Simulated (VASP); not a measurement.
# Ca2Ge: band edges, masses and strain

The runs below take Ca2Ge at its given cell and follow the band edges through several levels. The start is a computed cell from the Materials Project.

Main program and level: VASP 6.6.1; LDA; plane waves and PAW (Ca_sv, Ge_d), in the first sound run; inputs show where later runs differ.

Report form: the programs' logs are mostly left out.

**1. The starting structure**

It takes space group Fm-3m (No. 225, cubic). The conventional cell has a = 7.187 Å, b = 7.187 Å, c = 7.187 Å, α = 90.00°, β = 90.00°, γ = 90.00°. Nearest to Ca lie 4 Ge at 3.11 Å. Nearest to Ge lie 8 Ca at 3.11 Å. Farther neighbours are not listed.

**2. Relaxation of the atoms**

The cell is kept as given; the atoms are relaxed first, so that no residual force shifts the band edges.

The input, INCAR:

```
SYSTEM = Ca2Ge
PREC = Accurate
ENCUT = 410
EDIFF = 1E-06
NELM = 100
ISMEAR = 0
SIGMA = 0.02
LREAL = .FALSE.
ALGO = Normal
GGA = CA
NBANDS = 23
LORBIT = 11
LWAVE = .FALSE.
LCHARG = .FALSE.
KPAR = 4
IBRION = 2
NSW = 40
ISIF = 2
EDIFFG = -0.005
```

The input, POSCAR:

```
Ca2Ge
1.0
    0.0000000000      3.5937050000      3.5937050000
    3.5937050000      0.0000000000      3.5937050000
    3.5937050000      3.5937050000      0.0000000000
Ca Ge
2 1
Direct
    0.7500000000      0.7500000000      0.7500000000
    0.2500000000      0.2500000000      0.2500000000
    0.0000000000      0.0000000000      0.0000000000
```

The input, KPOINTS:

```
Automatic mesh
0
Gamma
8 8 8
0 0 0
```

Potentials, in the order of the species: Ca_sv and Ge_d (LDA family, release 64).

The run is started by

```bash
> mpirun -np 4 vasp_std
```

The job ended after 33 s (4 MPI ranks of AMD EPYC 7R43, shared host; peak memory 0.64 GiB).

The gap is read on the k-mesh alone, so it is an upper bound where the band edges lie off the mesh. The run keeps the 48 symmetry operations of its start, so it cannot find a distortion of lower symmetry.

The forces vanish from the start, and no atom moves.

Numbers from this step:

* SCF cycles: 13
* electrons: 34
* bands: 23
* irreducible k-points: 29
* symmetry operations: 48
* free energy (TOTEN): -11.53 eV
* Fermi energy: 2.133 eV
* pressure: -2.620 GPa
* metallic: no
* valence top at k: 0.5, 0.5, 0
* conduction bottom at k: 0.5, 0.5, 0
* least direct gap at k: 0.5, 0.5, 0
* gap on the k-mesh: 0.5449 eV
* least direct gap on the k-mesh: 0.5449 eV

**3. Bands on a dense mesh**

A dense even mesh and a path are solved together, since either alone can miss a band edge.

INCAR: that of step 2 with these lines changed.

```diff
@@ -10,3 +10,3 @@
 GGA = CA
-NBANDS = 23
+NBANDS = 30
 LORBIT = 11
@@ -15,5 +15,2 @@
 KPAR = 4
-IBRION = 2
-NSW = 40
 ISIF = 2
-EDIFFG = -0.005
```

POSCAR is that of step 2.

The input, KPOINTS:

```
Automatic mesh
0
Gamma
10 10 10
0 0 0
```

The input, KPOINTS_OPT:

```
Line mode
24
Line-mode
Reciprocal
  0.00000000   0.00000000   0.00000000 GAMMA
  0.50000000   0.00000000   0.50000000 X

  0.50000000   0.00000000   0.50000000 X
  0.50000000   0.25000000   0.75000000 W

  0.50000000   0.25000000   0.75000000 W
  0.37500000   0.37500000   0.75000000 K

  0.37500000   0.37500000   0.75000000 K
  0.00000000   0.00000000   0.00000000 GAMMA

  0.00000000   0.00000000   0.00000000 GAMMA
  0.50000000   0.50000000   0.50000000 L

  0.50000000   0.50000000   0.50000000 L
  0.62500000   0.25000000   0.62500000 U

  0.62500000   0.25000000   0.62500000 U
  0.50000000   0.25000000   0.75000000 W

  0.50000000   0.25000000   0.75000000 W
  0.50000000   0.50000000   0.50000000 L

  0.50000000   0.50000000   0.50000000 L
  0.37500000   0.37500000   0.75000000 K

  0.62500000   0.25000000   0.62500000 U
  0.50000000   0.00000000   0.50000000 X
```

The run is started by

```bash
> mpirun -np 4 vasp_std
```

The job ended after 3.7 min (4 MPI ranks; peak memory 0.98 GiB; 15 min of CPU time).

Numbers from this step:

* bands: 30
* irreducible k-points: 47
* Fermi energy: 2.146 eV
* pressure: -2.625 GPa
* least gap on mesh and path: 0.5452 eV
* least direct gap on mesh and path: 0.5452 eV
* valence top at k: 0.5, 0, 0.5
* conduction bottom at k: 0.5, 0, 0.5
* least direct gap at k: 0.5, 0, 0.5

Electronic bands along the path, in eV, zero at the valence-band top; v1 is the highest filled band, c1 the lowest empty one:

```csv
point,v4,v3,v2,v1,c1,c2,c3,c4
Γ,-7.30,-0.40,-0.40,-0.40,1.18,1.81,1.81,4.95
0.48 of the way,-6.98,-1.51,-0.21,-0.21,1.53,2.08,2.94,3.35
X,-6.58,-1.99,0.00,0.00,0.55,1.64,2.45,3.81
0.52 of the way,-6.58,-1.77,-0.52,-0.20,0.88,2.08,2.53,3.59
W,-6.58,-1.24,-1.24,-0.31,1.12,2.52,2.52,3.37
0.48 of the way,-6.59,-1.50,-0.99,-0.19,1.07,2.39,2.61,3.31
K,-6.60,-1.60,-0.93,-0.01,0.97,2.31,2.64,3.26
0.48 of the way,-6.91,-1.53,-0.46,-0.17,1.89,2.12,3.18,3.54
Γ,-7.30,-0.40,-0.40,-0.40,1.18,1.81,1.81,4.95
0.52 of the way,-7.02,-1.45,-0.23,-0.23,2.02,2.02,2.74,3.70
L,-6.75,-1.95,-0.08,-0.08,2.40,2.40,2.52,2.91
0.52 of the way,-6.68,-1.72,-0.68,-0.05,1.55,2.58,2.74,3.18
U,-6.60,-1.60,-0.93,-0.01,0.97,2.31,2.64,3.26
0.52 of the way,-6.59,-1.50,-0.99,-0.19,1.07,2.39,2.61,3.31
W,-6.58,-1.24,-1.24,-0.31,1.12,2.52,2.52,3.37
0.48 of the way,-6.66,-1.65,-0.79,-0.09,1.45,2.54,2.83,3.02
L,-6.75,-1.95,-0.08,-0.08,2.40,2.40,2.52,2.91
0.48 of the way,-6.69,-1.76,-0.61,-0.05,1.63,2.55,2.77,3.21
K,-6.60,-1.60,-0.93,-0.01,0.97,2.31,2.64,3.26
jump to U,-6.60,-1.60,-0.93,-0.01,0.97,2.31,2.64,3.26
0.52 of the way,-6.58,-1.90,-0.33,0.00,0.69,1.87,2.49,3.67
X,-6.58,-1.99,0.00,0.00,0.55,1.64,2.45,3.81
```

Of the projections kept (Ca, Ge), the largest for each band there; the rest of the weight can lie on other orbitals:

```csv
point,v4,v3,v2,v1,c1,c2,c3,c4
Γ,Ge 0.94,Ge 0.55,Ge 0.55,Ge 0.55,Ge 0.73,Ca 0.97,Ca 0.97,Ca 0.95
X,Ge 0.95,Ge 0.57,Ge 0.76,Ge 0.76,Ca 0.94,Ca 0.95,Ca 1.00,Ca 0.99
W,Ge 0.95,Ge 0.61,Ge 0.61,Ge 0.75,Ca 0.75,Ca 0.94,Ca 0.94,Ca 0.97
K,Ge 0.95,Ge 0.59,Ge 0.66,Ge 0.72,Ca 0.87,Ca 0.86,Ca 0.99,Ca 0.97
Γ,Ge 0.94,Ge 0.55,Ge 0.55,Ge 0.55,Ge 0.73,Ca 0.97,Ca 0.97,Ca 0.95
L,Ge 0.94,Ge 0.62,Ge 0.63,Ge 0.63,Ca 0.96,Ca 0.96,Ca 0.74,Ca 0.85
```

At this level the gap is 0.55 eV. At -2.6 GPa the cell is away from the equilibrium volume of this level: left free, it would shrink.

**4. Effective masses**

Masses follow from the curvature at each edge; two step lengths test the parabola and the numerical noise.

The input, INCAR:

```
SYSTEM = Ca2Ge
PREC = Accurate
ENCUT = 410
EDIFF = 1E-08
NELM = 100
ISMEAR = 0
SIGMA = 0.02
LREAL = .FALSE.
ALGO = Normal
GGA = CA
NBANDS = 23
LORBIT = 11
LWAVE = .FALSE.
LCHARG = .FALSE.
KPAR = 4
```

POSCAR is that of step 3.

The input, KPOINTS:

```
Automatic mesh
0
Gamma
8 8 8
0 0 0
```

The input, KPOINTS_OPT:

```
points round the band edges
26
Reciprocal
  0.5000000000   0.0000000000   0.5000000000 1
  0.5000000000   0.0000000000   0.5000000000 1
  0.5000000000  -0.0045756473   0.4954243527 1
  0.5000000000   0.0045756473   0.5045756473 1
  0.4954243527   0.0000000000   0.4954243527 1
  0.5045756473  -0.0000000000   0.5045756473 1
  0.4954243527  -0.0045756473   0.5000000000 1
  0.5045756473   0.0045756473   0.5000000000 1
  0.5000000000  -0.0171586774   0.4828413226 1
  0.5000000000   0.0171586774   0.5171586774 1
  0.4828413226   0.0000000000   0.4828413226 1
  0.5171586774  -0.0000000000   0.5171586774 1
  0.4828413226  -0.0171586774   0.5000000000 1
  0.5171586774   0.0171586774   0.5000000000 1
  0.5000000000  -0.0045756473   0.4954243527 1
  0.5000000000   0.0045756473   0.5045756473 1
  0.4954243527   0.0000000000   0.4954243527 1
  0.5045756473  -0.0000000000   0.5045756473 1
  0.4954243527  -0.0045756473   0.5000000000 1
  0.5045756473   0.0045756473   0.5000000000 1
  0.5000000000  -0.0171586774   0.4828413226 1
  0.5000000000   0.0171586774   0.5171586774 1
  0.4828413226   0.0000000000   0.4828413226 1
  0.5171586774  -0.0000000000   0.5171586774 1
  0.4828413226  -0.0171586774   0.5000000000 1
  0.5171586774   0.0171586774   0.5000000000 1
```

The run is started by

```bash
> mpirun -np 4 vasp_std
```

The job ended after 51 s (4 MPI ranks; peak memory 0.76 GiB; 3.3 min of CPU time).

This step gave:

| Item | Value |
| --- | --- |
| SCF cycles | 17 |
| bands | 23 |
| irreducible k-points | 29 |
| Fermi energy | 2.132 eV |
| pressure | -2.623 GPa |
| least direct gap at k | 0.5, 0.5, 0 |

Central differences; holes have negative curvature. Effective masses along the Cartesian axes:

```
edge  band from the gap  direction  step (Å⁻¹)  mass (electron masses)
 VBM                 -1          x       0.008                 -0.5123
 VBM                 -2          x       0.008                 -0.2795
 VBM                 -1          y       0.008                  -3.063
 VBM                 -2          y       0.008                  -3.064
 VBM                 -1          z       0.008                 -0.5123
 VBM                 -2          z       0.008                 -0.2795
 VBM                 -1          x        0.03                 -0.5213
 VBM                 -2          x        0.03                 -0.2814
 VBM                 -1          y        0.03                  -3.081
 VBM                 -2          y        0.03                  -3.081
 VBM                 -1          z        0.03                 -0.5213
 VBM                 -2          z        0.03                 -0.2814
 CBM                  1          x       0.008                  0.3689
 CBM                  1          y       0.008                  0.5213
 CBM                  1          z       0.008                  0.3689
 CBM                  1          x        0.03                  0.3741
 CBM                  1          y        0.03                  0.5184
 CBM                  1          z        0.03                  0.3741
```

The run ends at a pressure of -2.62 GPa.

**5. Bands with spin-orbit coupling**

This step: LDA, spin-orbit coupling; plane waves and PAW (Ca_sv, Ge_d) (VASP 6.6.1).

Spin-orbit coupling can split and shift the band edges, more so for heavy elements, so the bands are solved again with spinors.

The input, INCAR:

```
SYSTEM = Ca2Ge
PREC = Accurate
ENCUT = 410
EDIFF = 1E-06
NELM = 100
ISMEAR = 0
SIGMA = 0.02
LREAL = .FALSE.
ALGO = Normal
GGA = CA
LNONCOLLINEAR = .TRUE.
MAGMOM = 0 0 0 0 0 0 0 0 0
NBANDS = 46
GGA_COMPAT = .FALSE.
LASPH = .TRUE.
LSORBIT = .TRUE.
LORBIT = 11
LWAVE = .FALSE.
LCHARG = .FALSE.
KPAR = 4
ISIF = 2
```

POSCAR is that of step 4.

KPOINTS is that of step 4.

The input, KPOINTS_OPT:

```
Line mode
16
Line-mode
Reciprocal
  0.00000000   0.00000000   0.00000000 GAMMA
  0.50000000   0.00000000   0.50000000 X

  0.50000000   0.00000000   0.50000000 X
  0.50000000   0.25000000   0.75000000 W

  0.50000000   0.25000000   0.75000000 W
  0.37500000   0.37500000   0.75000000 K

  0.37500000   0.37500000   0.75000000 K
  0.00000000   0.00000000   0.00000000 GAMMA

  0.00000000   0.00000000   0.00000000 GAMMA
  0.50000000   0.50000000   0.50000000 L

  0.50000000   0.50000000   0.50000000 L
  0.62500000   0.25000000   0.62500000 U

  0.62500000   0.25000000   0.62500000 U
  0.50000000   0.25000000   0.75000000 W

  0.50000000   0.25000000   0.75000000 W
  0.50000000   0.50000000   0.50000000 L

  0.50000000   0.50000000   0.50000000 L
  0.37500000   0.37500000   0.75000000 K

  0.62500000   0.25000000   0.62500000 U
  0.50000000   0.00000000   0.50000000 X
```

The run is started by

```bash
> mpirun -np 4 vasp_ncl
```

Wall time 7.7 min (4 MPI ranks); peak memory 1.8 GiB; 31 min of CPU time.

LASPH is switched on together with spin-orbit coupling, so the change from the scalar run holds both.

Numbers from this step:

| Quantity | Value |
| --- | --- |
| SCF cycles | 13 |
| bands | 46 |
| free energy (TOTEN) | -11.54 eV |
| Fermi energy | 2.134 eV |
| pressure | -2.656 GPa |
| least gap on mesh and path | 0.5122 eV |
| least direct gap on mesh and path | 0.5123 eV |
| conduction bottom at k | 0.5, 0.5, 0 |
| least direct gap at k | 0.5, 0, 0.5 |

The spin moment in the PAW sphere vanishes on all atoms.

On-site spin-orbit energy by atom:

| atom | on-site spin-orbit energy (eV) |
| --- | --- |
| Ca1 | -0.0063 |
| Ca2 | -0.0063 |
| Ge3 | -0.0198 |

Electronic bands along the path, in eV, zero at the valence-band top; v1 is the highest filled band, c1 the lowest empty one:

```
          point     v4     v3     v2     v1    c1    c2    c3    c4
              Γ  -0.40  -0.40  -0.40  -0.40  1.15  1.15  1.78  1.78
0.47 of the way  -0.29  -0.29  -0.22  -0.22  1.52  1.52  2.03  2.03
              X  -0.07  -0.07   0.00   0.00  0.51  0.51  1.61  1.61
0.53 of the way  -0.57  -0.57  -0.24  -0.24  0.85  0.85  2.06  2.06
              W  -1.24  -1.24  -0.34  -0.34  1.09  1.09  2.48  2.48
0.53 of the way  -1.01  -1.01  -0.20  -0.20  1.02  1.02  2.34  2.34
              K  -0.96  -0.96  -0.04  -0.04  0.93  0.93  2.28  2.28
0.53 of the way  -0.43  -0.43  -0.23  -0.23  1.89  1.89  2.01  2.01
              Γ  -0.40  -0.40  -0.40  -0.40  1.15  1.15  1.78  1.78
0.47 of the way  -0.33  -0.33  -0.25  -0.25  1.94  1.94  1.94  1.94
              L  -0.15  -0.15  -0.06  -0.06  2.36  2.36  2.37  2.37
0.53 of the way  -0.73  -0.73  -0.08  -0.08  1.50  1.50  2.55  2.55
              U  -0.96  -0.96  -0.04  -0.04  0.93  0.93  2.28  2.28
0.47 of the way  -1.01  -1.01  -0.20  -0.20  1.02  1.02  2.34  2.34
              W  -1.24  -1.24  -0.34  -0.34  1.09  1.09  2.48  2.48
0.53 of the way  -0.73  -0.73  -0.11  -0.11  1.52  1.52  2.49  2.49
              L  -0.15  -0.15  -0.06  -0.06  2.36  2.36  2.37  2.37
0.53 of the way  -0.73  -0.73  -0.08  -0.08  1.50  1.50  2.55  2.55
              K  -0.96  -0.96  -0.04  -0.04  0.93  0.93  2.28  2.28
      jump to U  -0.96  -0.96  -0.04  -0.04  0.93  0.93  2.28  2.28
0.53 of the way  -0.36  -0.36  -0.03  -0.03  0.65  0.65  1.83  1.83
              X  -0.07  -0.07   0.00   0.00  0.51  0.51  1.61  1.61
```

Of the projections kept (Ca, Ge), the largest for each band there; the rest of the weight can lie on other orbitals:

```csv
point,v4,v3,v2,v1,c1,c2,c3,c4
Γ,Ge 0.54,Ge 0.54,Ge 0.54,Ge 0.54,Ge 0.73,Ge 0.73,Ca 0.97,Ca 0.97
X,Ge 0.77,Ge 0.77,Ge 0.76,Ge 0.76,Ca 0.94,Ca 0.94,Ca 0.95,Ca 0.95
W,Ge 0.60,Ge 0.60,Ge 0.74,Ge 0.74,Ca 0.75,Ca 0.75,Ca 0.94,Ca 0.94
K,Ge 0.66,Ge 0.66,Ge 0.71,Ge 0.71,Ca 0.87,Ca 0.87,Ca 0.86,Ca 0.86
Γ,Ge 0.54,Ge 0.54,Ge 0.54,Ge 0.54,Ge 0.73,Ge 0.73,Ca 0.97,Ca 0.97
L,Ge 0.64,Ge 0.64,Ge 0.62,Ge 0.62,Ca 0.96,Ca 0.96,Ca 0.96,Ca 0.96
```

**6. Effective masses with spin-orbit coupling**

The masses are taken again with the coupling, at the edges of the step before.

INCAR: that of step 5 with these lines changed.

```diff
@@ -3,3 +3,3 @@
 ENCUT = 410
-EDIFF = 1E-06
+EDIFF = 1E-08
 NELM = 100
@@ -20,2 +20 @@
 KPAR = 4
-ISIF = 2
```

POSCAR is that of step 5.

KPOINTS is that of step 5.

The input, KPOINTS_OPT:

```
points round the band edges
26
Reciprocal
  0.5000000000   0.0000000000   0.5000000000 1
  0.5000000000   0.5000000000   0.0000000000 1
  0.5000000000  -0.0045756473   0.4954243527 1
  0.5000000000   0.0045756473   0.5045756473 1
  0.4954243527   0.0000000000   0.4954243527 1
  0.5045756473  -0.0000000000   0.5045756473 1
  0.4954243527  -0.0045756473   0.5000000000 1
  0.5045756473   0.0045756473   0.5000000000 1
  0.5000000000  -0.0171586774   0.4828413226 1
  0.5000000000   0.0171586774   0.5171586774 1
  0.4828413226   0.0000000000   0.4828413226 1
  0.5171586774  -0.0000000000   0.5171586774 1
  0.4828413226  -0.0171586774   0.5000000000 1
  0.5171586774   0.0171586774   0.5000000000 1
  0.5000000000   0.4954243527  -0.0045756473 1
  0.5000000000   0.5045756473   0.0045756473 1
  0.4954243527   0.5000000000  -0.0045756473 1
  0.5045756473   0.5000000000   0.0045756473 1
  0.4954243527   0.4954243527   0.0000000000 1
  0.5045756473   0.5045756473  -0.0000000000 1
  0.5000000000   0.4828413226  -0.0171586774 1
  0.5000000000   0.5171586774   0.0171586774 1
  0.4828413226   0.5000000000  -0.0171586774 1
  0.5171586774   0.5000000000   0.0171586774 1
  0.4828413226   0.4828413226   0.0000000000 1
  0.5171586774   0.5171586774  -0.0000000000 1
```

The run is started by

```bash
> mpirun -np 4 vasp_ncl
```

It took 3.2 min on 4 MPI ranks; peak memory 1.7 GiB; 13 min of CPU time.

Numbers from this step:

| Item | Value |
| --- | --- |
| SCF cycles | 16 |
| Fermi energy | 2.135 eV |
| pressure | -2.623 GPa |
| least direct gap at k | 0.5, 0.5, 0 |

The spin moment in the PAW sphere vanishes on all atoms.

On-site spin-orbit energy by atom:

| atom | on-site spin-orbit energy (eV) |
| --- | --- |
| Ca1 | -0.0063 |
| Ca2 | -0.0063 |
| Ge3 | -0.0198 |

Central differences; holes have negative curvature. Effective masses along the Cartesian axes:

| edge | band from the gap | direction | step (Å⁻¹) | mass (electron masses) |
| --- | --- | --- | --- | --- |
| VBM | -1 | x | 0.008 | -0.3478 |
| VBM | -2 | x | 0.008 | -0.3478 |
| VBM | -1 | y | 0.008 | -3.091 |
| VBM | -2 | y | 0.008 | -3.091 |
| VBM | -1 | z | 0.008 | -0.3478 |
| VBM | -2 | z | 0.008 | -0.3478 |
| VBM | -1 | x | 0.03 | -0.356 |
| VBM | -2 | x | 0.03 | -0.356 |
| VBM | -1 | y | 0.03 | -3.108 |
| VBM | -2 | y | 0.03 | -3.108 |
| VBM | -1 | z | 0.03 | -0.356 |
| VBM | -2 | z | 0.03 | -0.356 |
| CBM | 1 | x | 0.008 | 0.3679 |
| CBM | 2 | x | 0.008 | 0.3679 |
| CBM | 1 | y | 0.008 | 0.3679 |
| CBM | 2 | y | 0.008 | 0.3679 |
| CBM | 1 | z | 0.008 | 0.5209 |
| CBM | 2 | z | 0.008 | 0.5209 |
| CBM | 1 | x | 0.03 | 0.3731 |
| CBM | 2 | x | 0.03 | 0.3731 |
| CBM | 1 | y | 0.03 | 0.3731 |
| CBM | 2 | y | 0.03 | 0.3731 |
| CBM | 1 | z | 0.03 | 0.518 |
| CBM | 2 | z | 0.03 | 0.518 |

**7. Dielectric tensor, Born charges and zone-centre modes**

This step: LDA; plane waves and PAW (Ca_sv, Ge_d) (VASP 6.6.1).

Perturbation theory gives the screening, the Born charges and the zone-centre modes; it wants a tight threshold.

The input, INCAR:

```
SYSTEM = Ca2Ge
PREC = Accurate
ENCUT = 410
EDIFF = 1E-08
NELM = 100
ISMEAR = 0
SIGMA = 0.02
LREAL = .FALSE.
ALGO = Normal
GGA = CA
NBANDS = 23
LORBIT = 11
LWAVE = .FALSE.
LCHARG = .FALSE.
KPAR = 4
IBRION = 8
LEPSILON = .TRUE.
```

POSCAR is that of step 6.

The input, KPOINTS:

```
Automatic mesh
0
Gamma
10 10 10
0 0 0
```

The run is started by

```bash
> mpirun -np 4 vasp_std
```

Elapsed: 34 min, on 4 MPI ranks; peak memory 2.6 GiB; 2.2 h of CPU time.

Energies printed during the response cycles are not total energies of the cell. With a direct gap this small, the dielectric response converges slowly with the mesh, so tensor and charges are uncertain; a mesh that holds the point of the least gap tends to give too large a tensor.

This step gave:

```yaml
bands: 23
irreducible_k_points: 47
pressure_of_the_cell: -2.619 GPa
largest_force_of_the_cell: 0 eV/Å
fermi_energy: 2.132 eV
valence_top_at_k: 0.5, 0.5, 0
gap_on_the_k_mesh: 0.5454 eV
least_direct_gap_on_the_k_mesh: 0.5454 eV
```

Electronic dielectric tensor with local fields:

```
12.92  0.00  0.00
 0.00 12.92  0.00
 0.00  0.00 12.92
```

Ionic part of the static dielectric tensor:

```
8.59 0.00 0.00
0.00 8.59 0.00
0.00 0.00 8.59
```

Born effective charge (e), principal values of the symmetric part by kind of site:

```csv
atom,atoms with these values,low,middle,high,mean
Ca1,2,1.84,1.84,1.84,1.84
Ge3,1,-3.67,-3.67,-3.67,-3.67
```

In full for Ca1:

```
1.84 0.00 0.00
0.00 1.84 0.00
0.00 0.00 1.84
```

Infrared lines, with heights relative to the strongest:

```csv
position (cm⁻¹),lines merged,"squared mode dipole, relative"
148,3,100
182,3,0.0
```

Transverse limit, no LO-TO splitting. The modes at Γ (shares of kinetic energy by element, %):

```
mode  frequency (cm⁻¹)  symmetry      IR  Ca %  Ge %
   1              -0.9  acoustic  1.2e-5    52    48
   2              -0.9  acoustic  1.2e-5    52    48
   3              -0.9  acoustic  1.2e-5    52    48
   4             148.1       T1u    0.35    48    52
   5             148.1       T1u    0.35    48    52
   6             148.1       T1u    0.35    48    52
   7             181.8       T2g       0   100     0
   8             181.8       T2g       0   100     0
   9             181.8       T2g       0   100     0
```

Displacements in mode 5 (148.1 cm⁻¹), the largest set to 1:
```
Ca1 -0.16 -0.07 -0.92
Ca2 -0.16 -0.07 -0.92
Ge3  0.18  0.07  1.00
```

Displacements in mode 7 (181.8 cm⁻¹), the largest set to 1:
```
Ca1 -0.39  1.00  0.26
Ca2  0.39 -1.00 -0.26
Ge3  0.00  0.00  0.00
```

[end of part 1 of 3]

[Lines on the potential files, build, host, timing and source positions are cut from VASP's logs without a mark.]

[Logs are printed without paths, hosts, clocks, repeated set-up lines and the standing remarks that a program may print on its own settings, such as how far it seeks lower states.]

[Hosts, paths, dates, database ids (printed as entryN), source tags and the programs' standing remarks are cut or masked in the printed files.]

[In band tables of VASP the shares of atoms and orbitals are scaled to a sum of 1 inside the atoms' spheres.]
